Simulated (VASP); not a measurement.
# Ag (Fm-3m) in VASP: a series of runs

The runs below take Ag through single point, with LDA, r2SCAN.

Everything below comes from runs of VASP 6.6.1. Logs are shortened: lines on timing, memory, paths and dates and some standing lists are left out, and cuts for length are marked.

## Step 1: The cell of the first run

The structure is cubic, space group Fm-3m (No. 225). The conventional cell has a = 4.002 Å, b = 4.002 Å, c = 4.002 Å, α = 90.00°, β = 90.00°, γ = 90.00°. Within 3.7 Å of Ag (site symmetry m-3m) lie 12 Ag at 2.83 Å.

## Step 2: Single point, LDA, non-collinear spin, zero start, spin-orbit coupling

Input file INCAR:

```
SYSTEM = Ag
ALGO = Normal ; EDIFF = 1E-6
ENCUT = 520 ; GGA_COMPAT = .FALSE.
ISIF = 2 ; ISMEAR = -1
LASPH = .TRUE. ; LCHARG = .FALSE.
LMAXMIX = 4 ; LORBIT = 11
LORBMOM = .TRUE. ; LREAL = .FALSE.
LSORBIT = .TRUE. ; LWAVE = .FALSE.
MAGMOM = 0 0 0 ; NBANDS = 22
NELM = 150 ; PREC = Accurate
SIGMA = 0.05
```

Input file KPOINTS:

```
k-points
0
G
  20 20 20
  0 0 0
```

Input file POSCAR:

```
Ag
1.0
    0.0000000000      2.0010035790      2.0010035790
    2.0010035790      0.0000000000      2.0010035790
    2.0010035790      2.0010035790      0.0000000000
Ag
1
Direct
    0.0000000000      0.0000000000      0.0000000000
```

Potentials or basis: VASP PAW LDA potentials, release 64 (Ag).

Started as:

```sh
> cat potpaw_LDA.64/Ag/POTCAR > POTCAR
> mpirun -np 1 vasp_ncl > vasp.out
```

OUTCAR:

```text
SYSTEM = Ag
   EDIFF = 1E-6
   ENCUT = 520
   ISIF = 2
   ISMEAR = -1
   LASPH = .TRUE.
   LORBIT = 11
   LREAL = .FALSE.
   LSORBIT = .TRUE.
   NELM = 150
   PREC = Accurate

 ion  position               nearest neighbor table
   1  0.000  0.000  0.000-

  LATTYP: Found a face centered cubic cell.
 ALAT       =     4.0020071580

  Lattice vectors:

 A1 = (   0.0000000000,   2.0010035790,   2.0010035790)
 A2 = (   2.0010035790,   0.0000000000,   2.0010035790)
 A3 = (   2.0010035790,   2.0010035790,   0.0000000000)

Analysis of symmetry for initial positions (statically):
=====================================================================
 Subroutine PRICEL returns:
 Original cell was already a primitive cell.

 Routine SETGRP: Setting up the symmetry group for a
 face centered cubic supercell.

 Subroutine GETGRP returns: Found 48 space group operations
 (whereof 48 operations were pure point group operations)
 out of a pool of 48 trial point group operations.

The static configuration has the point symmetry O_h .

Analysis of symmetry for dynamics (positions and initial velocities):
=====================================================================
 Subroutine PRICEL returns:
 Original cell was already a primitive cell.

 Routine SETGRP: Setting up the symmetry group for a
 face centered cubic supercell.

 Subroutine GETGRP returns: Found 48 space group operations
 (whereof 48 operations were pure point group operations)
 out of a pool of 48 trial point group operations.

The dynamic configuration has the point symmetry O_h .

Analysis of structural, dynamic, and magnetic symmetry:
=====================================================================
 Subroutine PRICEL returns:
 Original cell was already a primitive cell.

 Routine SETGRP: Setting up the symmetry group for a
 face centered cubic supercell.

 Subroutine GETGRP returns: Found 48 space group operations
 (whereof 48 operations were pure point group operations)
 out of a pool of 48 trial point group operations.

The overall configuration has the point symmetry O_h .

 Subroutine INISYM returns: Found 48 space group operations
 (whereof 48 operations are pure point group operations),
 and found     1 'primitive' translations

----------------------------------------------------------------------------------------

                                     Primitive cell

  volume of cell :      16.0241

  direct lattice vectors                    reciprocal lattice vectors
     0.000000000  2.001003579  2.001003579    -0.249874616  0.249874616  0.249874616
     2.001003579  0.000000000  2.001003579     0.249874616 -0.249874616  0.249874616
     2.001003579  2.001003579  0.000000000     0.249874616  0.249874616 -0.249874616

  length of vectors
     2.829846400  2.829846400  2.829846400     0.432795530  0.432795530  0.432795530

  position of ions in fractional coordinates (direct lattice)
     0.000000000  0.000000000  0.000000000

  ion indices of the primitive-cell ions
   primitive index   ion index
                 1           1

----------------------------------------------------------------------------------------

 KPOINTS: k-points

Automatic generation of k-mesh.
 Grid dimensions read from file:
 generate k-points for:   20   20   20

 Generating k-lattice:

  Cartesian coordinates                     Fractional coordinates (reciprocal lattice)
    -0.012493731  0.012493731  0.012493731     0.050000000  0.000000000  0.000000000
     0.012493731 -0.012493731  0.012493731     0.000000000  0.050000000  0.000000000
     0.012493731  0.012493731 -0.012493731     0.000000000  0.000000000  0.050000000

  Length of vectors
     0.021639776  0.021639776  0.021639776

  Shift w.r.t. Gamma in fractional coordinates (k-lattice)
     0.000000000  0.000000000  0.000000000

 Subroutine IBZKPT returns following result:
 ===========================================

 Found    256 irreducible k-points:

 Following reciprocal coordinates:
            Coordinates               Weight
  0.000000  0.000000  0.000000      1.000000
  0.050000  0.000000  0.000000      8.000000
  0.100000  0.000000  0.000000      8.000000
  0.150000  0.000000  0.000000      8.000000
  0.200000  0.000000  0.000000      8.000000
  0.250000  0.000000  0.000000      8.000000
[... 16 lines left out ...]
 -0.400000  0.050000  0.000000     24.000000
 -0.350000  0.050000  0.000000     24.000000
 [... further k-points ...]
   k-points           NKPTS =    256   k-points in BZ     NKDIM =    256   number of bands    NBANDS=     22
   number of dos      NEDOS =    301   number of ions     NIONS =      1
   total plane-waves  NPLWV =  13824
   dimension x,y,z NGX =    24 NGY =   24 NGZ =   24
   dimension x,y,z NGXF=    48 NGYF=   48 NGZF=   48
   ions per type =               1
   NGX,Y,Z   is equivalent  to a cutoff of  14.10, 14.10, 14.10 a.u.
   NGXF,Y,Z  is equivalent  to a cutoff of  28.20, 28.20, 28.20 a.u.
 SYSTEM =  Ag
   PREC   = accura    normal or accurate (medium, high low for compatibility)
   ISTART =      0    job   : 0-new  1-cont  2-samecut
   ICHARG =      2    charge: 1-file 2-atom 10-const
   ISPIN  =      1    spin polarized calculation?
   LNONCOLLINEAR =      T non collinear calculations
   LSORBIT =      T    spin-orbit coupling
   LASPH  =      T    aspherical Exc in radial PAW
   ENCUT  =  520.0 eV  38.22 Ry    6.18 a.u.   5.26  5.26  5.26*2*pi/ulx,y,z
   NELM   =    150;   NELMIN=  2; NELMDL= -5     # of ELM steps
   EDIFF  = 0.1E-05   stopping-criterion for ELM
   LREAL  =      F    real-space projection
   EDIFFG = 0.1E-04   stopping-criterion for IOM
   NSW    =      0    number of steps for IOM
   IBRION =     -1    ionic relax: 0-MD 1-quasi-New 2-CG
   NFREE  =      0    steps in history (QN), initial steepest desc. (CG)
   ISIF   =      2    stress and relaxation
   ISYM   =      2    0-nonsym 1-usesym 2-fastsym
   POTIM  = 0.5000    time-step for ionic-motion
   TEBEG  =    0.0;   TEEND  =   0.0 temperature during run
   PSTRESS=    0.0 pullay stress
   NELECT =      11.0000    total number of electrons
   NUPDOWN=      -1.0000    fix difference up-down
   EMIN   =  10.00;   EMAX   =-10.00  energy-range for DOS
   EFERMI =   0.00;   METHOD = LEGACY
   ISMEAR =    -1;   SIGMA  =   0.05  broadening in eV -4-tet -1-fermi 0-gaus
   EFERMI_NEDOS =   21; number of points for ismear=-14 and -15
   IALGO  =     38    algorithm
   IMIX   =      4    mixing-type and parameters
     AMIX     =   0.40;   BMIX     =  1.00
     AMIX_MAG =   1.60;   BMIX_MAG =  1.00
  volume/ion in A,a.u.               =      16.02       108.14
  Fermi-wavevector in a.u.,A,eV,Ry     =   1.444157  2.729062 28.376183  2.085591
  Thomas-Fermi vector in A             =   2.562484
   LORBIT       =     11    0 simple, 1 ext, 2 COOP (PROOUT), +10 PAW based schemes
   GGA     = CA    functional components
   LHFCALC =     F    Hartree Fock is set to
   AEXX    =    0.0000 exact exchange contribution
   IVDW    =     0    specifies the selected vdW correction
   LEPSILON=     F    determine dielectric tensor
   LRPA    =     F    only Hartree local field effects (RPA)
  energy-cutoff  :      520.00
  volume of cell :       16.02
 maximum number of plane-waves:       888
 NGX is ok and might be reduce to    24
   NGX = 11   NGY = 11   NGZ = 11

 number of electron      11.0000002 magnetization       0.0000000      0.0000000     -0.0000000

 number of electron      11.0000002 magnetization       0.0000000      0.0000000      0.0000000

 number of electron      11.0000002 magnetization      -0.0000000     -0.0000000     -0.0000000

 Free energy of the ion-electron system (eV)
  ---------------------------------------------------
  ext. energy  EPLUGINS =         0.00000000
  ---------------------------------------------------
  free energy    TOTEN  =        -3.81411705 eV

  energy without entropy =       -3.81237692  energy(sigma->0) =       -3.81324699

 E-fermi :   9.0568     XC(G=0): -12.9529

 val. band max:        9.0475994655   @ k =   0.5000   0.3500   0.1500
 cond. band min:       9.0771243744   @ k =   0.5000   0.1000   0.0000
 fundamental gap:      0.0295249089
 Fermi energy:         9.0568195515

 k-point     1 :       0.0000    0.0000    0.0000
  band No.  band energies     occupation
      1       0.7547      1.00000
      2       0.7547      1.00000
      3       3.8675      1.00000
      4       3.8675      1.00000
      5       3.8675      1.00000
      6       3.8675      1.00000
[... 14 lines left out ...]
     21      34.2430      0.00000
     22      34.2430      0.00000

 k-point     2 :       0.0500    0.0000    0.0000
  band No.  band energies     occupation
      1       0.8373      1.00000
      2       0.8373      1.00000
      3       3.8652      1.00000
      4       3.8652      1.00000
      5       3.8851      1.00000
      6       3.8851      1.00000
[... 14 lines left out ...]
     21      34.4582      0.00000
     22      34.4582      0.00000

 k-point     3 :       0.1000    0.0000    0.0000
  band No.  band energies     occupation
      1       1.0779      1.00000
      2       1.0779      1.00000
      3       3.8499      1.00000
      4       3.8499      1.00000
      5       3.9306      1.00000
      6       3.9306      1.00000
[... 14 lines left out ...]
     21      33.7086      0.00000
     22      33.7086      0.00000
[... 476 lines left out ...]
 k-point    23 :      -0.4000    0.0500    0.0000
  band No.  band energies     occupation
      1       2.3217      1.00000
      2       2.3217      1.00000
      3       3.8314      1.00000
      4       3.8314      1.00000
      5       4.2566      1.00000
      6       4.2566      1.00000
[... 14 lines left out ...]
     21      32.8028      0.00000
     22      32.8029      0.00000

 k-point    24 :      -0.3500    0.0500    0.0000
  band No.  band energies     occupation
      1       2.3768      1.00000
      2       2.3768      1.00000
      3       3.8839      1.00000
      4       3.8839      1.00000
      5       4.3240      1.00000
      6       4.3240      1.00000
[... 14 lines left out ...]
     21      32.5898      0.00000
     22      32.5899      0.00000

 [... further k-points ...]

------------------------ aborting loop because EDIFF is reached ----------------------------------------

  FORCE on cell =-STRESS in cart. coord.  units (eV):
  Direction    XX          YY          ZZ          XY          YZ          ZX
  --------------------------------------------------------------------------------------
  -------------------------------------------------------------------------------------
  Total       -0.0035845     -0.0035845     -0.0035845      0.0000000      0.0000000      0.0000000
  in kB       -0.3584002     -0.3584002     -0.3584002      0.0000000      0.0000000      0.0000000
  external PRESSURE =      -0.3584002 kB  Pullay stress =       0.0000000 kB

 VOLUME and BASIS-vectors are now :
 -----------------------------------------------------------------------------
  energy-cutoff  :      520.00
  volume of cell :       16.02
      direct lattice vectors                 reciprocal lattice vectors
     0.000000000  2.001003579  2.001003579    -0.249874616  0.249874616  0.249874616
     2.001003579  0.000000000  2.001003579     0.249874616 -0.249874616  0.249874616
     2.001003579  2.001003579  0.000000000     0.249874616  0.249874616 -0.249874616

 POSITION                                       TOTAL-FORCE (eV/Angst)
 -----------------------------------------------------------------------------------
      0.00000      0.00000      0.00000         0.000000      0.000000      0.000000
 -----------------------------------------------------------------------------------
    total drift:                               -0.000000      0.000000     -0.000000

  FREE ENERGIE OF THE ION-ELECTRON SYSTEM (eV)
  ---------------------------------------------------
  free  energy   TOTEN  =        -3.8141170537 eV

  energy  without entropy=       -3.8123769242  energy(sigma->0) =       -3.81324699

 orbital moment (x)

 # of ion     p       d       tot
 ----------------------------------------
  1         0.000  -0.000  -0.000
 ----------------------------------------
            0.000  -0.000  -0.000

 orbital moment (y)

 # of ion     p       d       tot
 ----------------------------------------
  1         0.000  -0.000  -0.000
 ----------------------------------------
            0.000  -0.000  -0.000

 orbital moment (z)

 # of ion     p       d       tot
 ----------------------------------------
  1         0.000   0.000   0.000
 ----------------------------------------
            0.000   0.000   0.000

 Spin-Orbit-Coupling matrix elements

 Ion:    1  E_soc:     -0.0581949
 l=   1
     0.0000000    -0.0023636    -0.0023636
    -0.0023636     0.0000000    -0.0023636
    -0.0023636    -0.0023636     0.0000000
 l=   2
     0.0000000    -0.0015581     0.0000000    -0.0015581    -0.0057775
    -0.0015581     0.0000000    -0.0043331    -0.0015581    -0.0014444
     0.0000000    -0.0043331     0.0000000    -0.0043331     0.0000000
    -0.0015581    -0.0015581    -0.0043331     0.0000000    -0.0014444
    -0.0057775    -0.0014444     0.0000000    -0.0014444     0.0000000
 l=   3
     0.0000000     0.0000000     0.0000000     0.0000000     0.0000000     0.0000000     0.0000000
     0.0000000     0.0000000     0.0000000     0.0000000     0.0000000     0.0000000     0.0000000
     0.0000000     0.0000000     0.0000000     0.0000000     0.0000000     0.0000000     0.0000000
     0.0000000     0.0000000     0.0000000     0.0000000     0.0000000     0.0000000     0.0000000
     0.0000000     0.0000000     0.0000000     0.0000000     0.0000000     0.0000000     0.0000000
     0.0000000     0.0000000     0.0000000     0.0000000     0.0000000     0.0000000     0.0000000
     0.0000000     0.0000000     0.0000000     0.0000000     0.0000000     0.0000000     0.0000000

 total charge

# of ion       s       p       d       tot
------------------------------------------
    1        0.446   0.347   9.148   9.942

 magnetization (x)

# of ion       s       p       d       tot
------------------------------------------
    1       -0.000  -0.000  -0.000  -0.000

 magnetization (y)

# of ion       s       p       d       tot
------------------------------------------
    1        0.000  -0.000  -0.000  -0.000

 magnetization (z)

# of ion       s       p       d       tot
------------------------------------------
    1        0.000   0.000   0.000   0.000
```

It took 58 s on 1 thread of Intel Xeon 6975P-C (Granite Rapids), shared host; peak memory 0.25 GiB.

What came out:

| Property | Result |
| --- | --- |
| Free energy | -3.8141 eV |
| Pressure | 0.0 GPa |
| Net moment | 0.00 μB per cell |
| Valence electrons inside the program's atomic spheres | Ag 9.94 |

Moments on the atoms (μB; x, y, z):
```
Ag  0.00 0.00 0.00
```

## Step 3: Single point, r2SCAN, non-collinear spin, zero start, spin-orbit coupling

This run uses another cell than the first one, of 17.05 Å³/atom, 1.064 times its volume.

Input file POSCAR:

```
Ag
1.0
    0.0000000000      2.0427500000      2.0427500000
    2.0427500000      0.0000000000      2.0427500000
    2.0427500000      2.0427500000      0.0000000000
Ag
1
Direct
    0.0000000000      0.0000000000      0.0000000000
```

Input file INCAR.step1:

```
SYSTEM = Ag
PREC = Accurate
ENCUT = 520
ISMEAR = -1
SIGMA = 0.05
LREAL = .False.
LASPH = .True.
NELM = 150
LNONCOLLINEAR = .True.
MAGMOM = 0 0 0
LSORBIT = .True.
GGA_COMPAT = .False.
LMAXMIX = 4
NBANDS = 22
GGA = PE
ALGO = Normal
EDIFF = 1E-4
LWAVE = .True.
LCHARG = .False.
```

Input file INCAR.step2:

```
SYSTEM = Ag
PREC = Accurate
ENCUT = 520
EDIFF = 1E-6
ISMEAR = -1
SIGMA = 0.05
LREAL = .False.
LASPH = .True.
NELM = 150
ALGO = Normal
ISIF = 2
LWAVE = .False.
LCHARG = .False.
LNONCOLLINEAR = .True.
MAGMOM = 0 0 0
LORBIT = 11
LSORBIT = .True.
GGA_COMPAT = .False.
LORBMOM = .True.
LMAXMIX = 4
METAGGA = R2SCAN
LMIXTAU = .True.
NBANDS = 22
ISTART = 1
```

Input file KPOINTS:

```
Automatic mesh
0
Gamma
  18 18 18
  0 0 0
```

Potentials or basis: VASP PAW PBE potentials, release 64 (Ag).

Started as:

```sh
> cat potpaw_PBE.64/Ag/POTCAR > POTCAR
> cp INCAR.step1 INCAR
> mpirun -np 1 vasp_ncl > vasp.out
> cp INCAR.step2 INCAR
> mpirun -np 1 vasp_ncl > vasp.out
```

It took 4.7 min on 1 thread of Intel Xeon 6975P-C (Granite Rapids), shared host; peak memory 0.28 GiB.

It converged, with:

| Property | Result |
| --- | --- |
| Free energy | -21.3854 eV |
| Pressure | 1.5 GPa |
| Net moment | 0.00 μB per cell |
| Valence electrons inside the program's atomic spheres | Ag 9.92 |

Moments on the atoms (μB; x, y, z):
```
Ag  0.00 0.00 0.00
```

Caveat: the PAW data sets were made with another functional, which shifts forces and pressure a little.
